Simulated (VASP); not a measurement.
# YIr2 (Fd-3m) in VASP: notebook, part 2 of 2

VASP 6.6.1. The steps go on from the part before.

## Step 4: Single point, PBEsol

This run uses another cell than the first one, of 17.30 Å³/atom.

INCAR

```
SYSTEM = YIr2
  PREC = Accurate
  ENCUT = 520
  EDIFF = 1E-6
  ISMEAR = 0
  SIGMA = 0.1
  LREAL = .FALSE.
  LASPH = .TRUE.
  NELM = 80
  ALGO = Fast
  ISIF = 2
  LWAVE = .FALSE.
  LCHARG = .FALSE.
  GGA = PS
  NBANDS = 38
```

KPOINTS

```
Automatic mesh
0
G
  8 8 8
  0 0 0
```

POSCAR

```
YIr2
1.0
    0.0000000000      3.7300242666      3.7300242666
    3.7300242666      0.0000000000      3.7300242666
    3.7300242666      3.7300242666      0.0000000000
Y Ir
2 4
Direct
    0.5000000000      0.5000000000      0.5000000000
    0.7500000000      0.7500000000      0.7500000000
    0.1250000000      0.1250000000      0.1250000000
    0.6250000000      0.1250000000      0.1250000000
    0.1250000000      0.1250000000      0.6250000000
    0.1250000000      0.6250000000      0.1250000000
```

Potentials or basis: VASP PAW PBE potentials, release 64 (Y_sv, Ir).

Command:

```sh
> cat potpaw_PBE.64/Y_sv/POTCAR potpaw_PBE.64/Ir/POTCAR > POTCAR
> mpirun -np 1 vasp_std > vasp.out
```

OUTCAR:

```text
SYSTEM = YIr2
   PREC = Accurate
   ENCUT = 520
   EDIFF = 1E-6
   ISMEAR = 0
   LREAL = .FALSE.
   LASPH = .TRUE.
   NELM = 80
   ISIF = 2
   GGA = PS

 ion  position               nearest neighbor table
   1  0.500  0.500  0.500-   4 3.09   5 3.09   6 3.09   3 3.09   4 3.09   5 3.09   3 3.09   4 3.09
                             6 3.09   3 3.09   5 3.09   6 3.09   2 3.23   2 3.23   2 3.23   2 3.23
   2  0.750  0.750  0.750-   4 3.09   5 3.09   6 3.09   3 3.09   4 3.09   6 3.09   3 3.09   4 3.09
                             5 3.09   3 3.09   5 3.09   6 3.09   1 3.23   1 3.23   1 3.23   1 3.23
   3  0.125  0.125  0.125-   4 2.64   5 2.64   6 2.64   5 2.64   6 2.64   4 2.64   1 3.09   2 3.09
                             1 3.09   2 3.09   1 3.09   2 3.09
   4  0.625  0.125  0.125-   3 2.64   5 2.64   6 2.64   3 2.64   5 2.64   6 2.64   1 3.09   2 3.09
                             2 3.09   1 3.09   2 3.09   1 3.09
   5  0.125  0.125  0.625-   3 2.64   3 2.64   4 2.64   6 2.64   6 2.64   4 2.64   1 3.09   2 3.09
                             1 3.09   2 3.09   1 3.09   2 3.09
   6  0.125  0.625  0.125-   3 2.64   5 2.64   3 2.64   4 2.64   5 2.64   4 2.64   1 3.09   2 3.09
                             1 3.09   2 3.09   1 3.09   2 3.09

  LATTYP: Found a face centered cubic cell.
 ALAT       =     7.4600485332

  Lattice vectors:

 A1 = (   0.0000000000,   3.7300242666,   3.7300242666)
 A2 = (   3.7300242666,   0.0000000000,   3.7300242666)
 A3 = (   3.7300242666,   3.7300242666,   0.0000000000)

Analysis of symmetry for initial positions (statically):
=====================================================================
 Subroutine PRICEL returns:
 Original cell was already a primitive cell.

 Routine SETGRP: Setting up the symmetry group for a
 face centered cubic supercell.

 Subroutine GETGRP returns: Found 48 space group operations
 (whereof 24 operations were pure point group operations)
 out of a pool of 48 trial point group operations.

The static configuration has the point symmetry T_d .
 The point group associated with its full space group is O_h .

Analysis of symmetry for dynamics (positions and initial velocities):
=====================================================================
 Subroutine PRICEL returns:
 Original cell was already a primitive cell.
[... 145 lines left out ...]
   IVDW    =     0    specifies the selected vdW correction
   LEPSILON=     F    determine dielectric tensor
   LRPA    =     F    only Hartree local field effects (RPA)
 non-spin polarized calculation
 RMM-DIIS sequential band-by-band and
 Gauss-broadening in eV      SIGMA  =   0.10
  energy-cutoff  :      520.00
  volume of cell :      103.79
 maximum number of plane-waves:      2826
   NGX = 19   NGY = 19   NGZ = 19

 number of electron      57.9999995 magnetization

 Free energy of the ion-electron system (eV)
  ---------------------------------------------------
  ext. energy  EPLUGINS =         0.00000000
  ---------------------------------------------------
  free energy    TOTEN  =       -57.72518174 eV

  energy without entropy =      -57.71128865  energy(sigma->0) =      -57.71823520

 E-fermi :   7.3594     XC(G=0): -12.6657

 val. band max:        7.3484315039   @ k =   0.2500   0.2500   0.0000
 cond. band min:       7.3782792731   @ k =   0.0000   0.0000   0.0000
 fundamental gap:      0.0298477692
 Fermi energy:         7.3594313898

 k-point     1 :       0.0000    0.0000    0.0000
  band No.  band energies     occupation
      1     -34.6855      2.00000
      2     -34.5266      2.00000
      3     -14.9532      2.00000
      4     -14.9532      2.00000
      5     -14.9532      2.00000
      6     -14.5300      2.00000
[... 973 lines left out ...]
     37      10.7237      0.00000
     38      11.1051      0.00000

 [... further k-points ...]

------------------------ aborting loop because EDIFF is reached ----------------------------------------

  FORCE on cell =-STRESS in cart. coord.  units (eV):
  Direction    XX          YY          ZZ          XY          YZ          ZX
  --------------------------------------------------------------------------------------
  -------------------------------------------------------------------------------------
  Total        2.0656419      2.0656419      2.0656419      0.0000000      0.0000000     -0.0000000
  in kB       31.8860445     31.8860445     31.8860445      0.0000000      0.0000000     -0.0000000
  external PRESSURE =      31.8860445 kB  Pullay stress =       0.0000000 kB

 VOLUME and BASIS-vectors are now :
 -----------------------------------------------------------------------------
  energy-cutoff  :      520.00
  volume of cell :      103.79
      direct lattice vectors                 reciprocal lattice vectors
     0.000000000  3.730024267  3.730024267    -0.134047385  0.134047385  0.134047385
     3.730024267  0.000000000  3.730024267     0.134047385 -0.134047385  0.134047385
     3.730024267  3.730024267  0.000000000     0.134047385  0.134047385 -0.134047385

 POSITION                                       TOTAL-FORCE (eV/Angst)
 -----------------------------------------------------------------------------------
      3.73002      3.73002      3.73002         0.000000      0.000000      0.000000
      5.59504      5.59504      5.59504        -0.000000      0.000000     -0.000000
      0.93251      0.93251      0.93251        -0.000000     -0.000000     -0.000000
      0.93251      2.79752      2.79752        -0.000000     -0.000000     -0.000000
      2.79752      2.79752      0.93251        -0.000000     -0.000000     -0.000000
      2.79752      0.93251      2.79752        -0.000000     -0.000000     -0.000000
 -----------------------------------------------------------------------------------
    total drift:                               -0.000000     -0.000000      0.000000

  FREE ENERGIE OF THE ION-ELECTRON SYSTEM (eV)
  ---------------------------------------------------
  free  energy   TOTEN  =       -57.7251817415 eV

  energy  without entropy=      -57.7112886496  energy(sigma->0) =      -57.71823520
```

OSZICAR:

```text
N       E                     dE             d eps       ncg     rms          rms(c)
DAV:   1     0.540952674032E+03    0.54095E+03   -0.26617E+04  2204   0.153E+03
DAV:   2    -0.171919439266E+02   -0.55814E+03   -0.53800E+03  2204   0.469E+02
DAV:   3    -0.574287818885E+02   -0.40237E+02   -0.38160E+02  3356   0.110E+02
[... 11 lines left out ...]
RMM:  15    -0.577251849067E+02   -0.17011E-04   -0.33938E-04  3920   0.592E-02    0.131E-01
RMM:  16    -0.577251955287E+02   -0.10622E-04   -0.13704E-04  3869   0.328E-02    0.131E-01
RMM:  17    -0.577251832437E+02    0.12285E-04   -0.13141E-04  3422   0.764E-02    0.377E-02
RMM:  18    -0.577251857735E+02   -0.25298E-05   -0.33152E-05  3529   0.216E-02    0.315E-02
RMM:  19    -0.577251817691E+02    0.40045E-05   -0.17211E-05  3044   0.162E-02    0.121E-02
RMM:  20    -0.577251817415E+02    0.27586E-07   -0.90143E-06  2710   0.116E-02
   1 F= -.57725182E+02 E0= -.57718235E+02  d E =-.138931E-01
```

stdout:

```text
POSCAR found type information on POSCAR Y Ir
 POSCAR found :  2 types and       6 ions
 scaLAPACK will be used
 -----------------------------------------------------------------------------
|                                                                             |
|                                                                             |
|     You enforced a specific xc type in the INCAR file but a different       |
|     I HOPE YOU KNOW WHAT YOU ARE DOING!                                     |
|                                                                             |
 -----------------------------------------------------------------------------

 LDA part: xc-table for (Slater+PW92), standard interpolation
 POSCAR, INCAR and KPOINTS ok, starting setup
 FFT: planning ... GRIDC
 FFT: planning ... GRID_SOFT
 FFT: planning ... GRID
 WAVECAR not read
 entering main loop
WARNING in EDDRMM: call to ZHEGV failed, returncode =   6  3     24
WARNING in EDDRMM: call to ZHEGV failed, returncode =   6  3     20
```

Wall time 98 s (1 thread of Intel Xeon 6975P-C (Granite Rapids), shared host); peak memory 0.31 GiB.

What came out:

| Quantity | Value |
| --- | --- |
| Free energy | -57.7252 eV |
| Pressure | 3.2 GPa |
| Band gap on the k mesh | zero (bands 29 and 30 overlap by 0.58 eV) |

Caveat: the cell stands under pressure; the PAW data sets were made with another functional, which shifts forces and pressure a little; spin-orbit coupling is left out, which moves the levels of the heavy elements.

## Step 5: Overview

| cell | further INCAR settings | gap on the mesh (eV) | pressure (GPa) |
| --- | --- | --- | --- |
| a = 5.194 Å, angles 60.0°, 6 atoms | ALGO = Fast; EDIFF = 1e-06; NBANDS = 38 | none | 15.3 |
| a = 5.239 Å, angles 60.0°, 6 atoms | ALGO = Fast; EDIFF = 1e-07; NBANDS = 38 | none | 8.3 |
| a = 5.275 Å, angles 60.0°, 6 atoms | ALGO = Fast; EDIFF = 1e-06; NBANDS = 38 | none | 3.2 |

Alike in all rows: task single point; level PBEsol; potentials or basis VASP PAW PBE potentials, release 64 (Y_sv, Ir); no spin polarisation; k mesh 8 × 8 × 8; cutoff (eV) 520; smearing gaussian 0.1 eV.

Caveats: the cell stands under pressure; the PAW data sets were made with another functional, which shifts forces and pressure a little; spin-orbit coupling is left out, which moves the levels of the heavy elements.

Total energies depend on the potentials used, so only differences within one code and one set of settings carry meaning.

The gap in the log of VASP goes by the Fermi energy; the results here count the filled bands.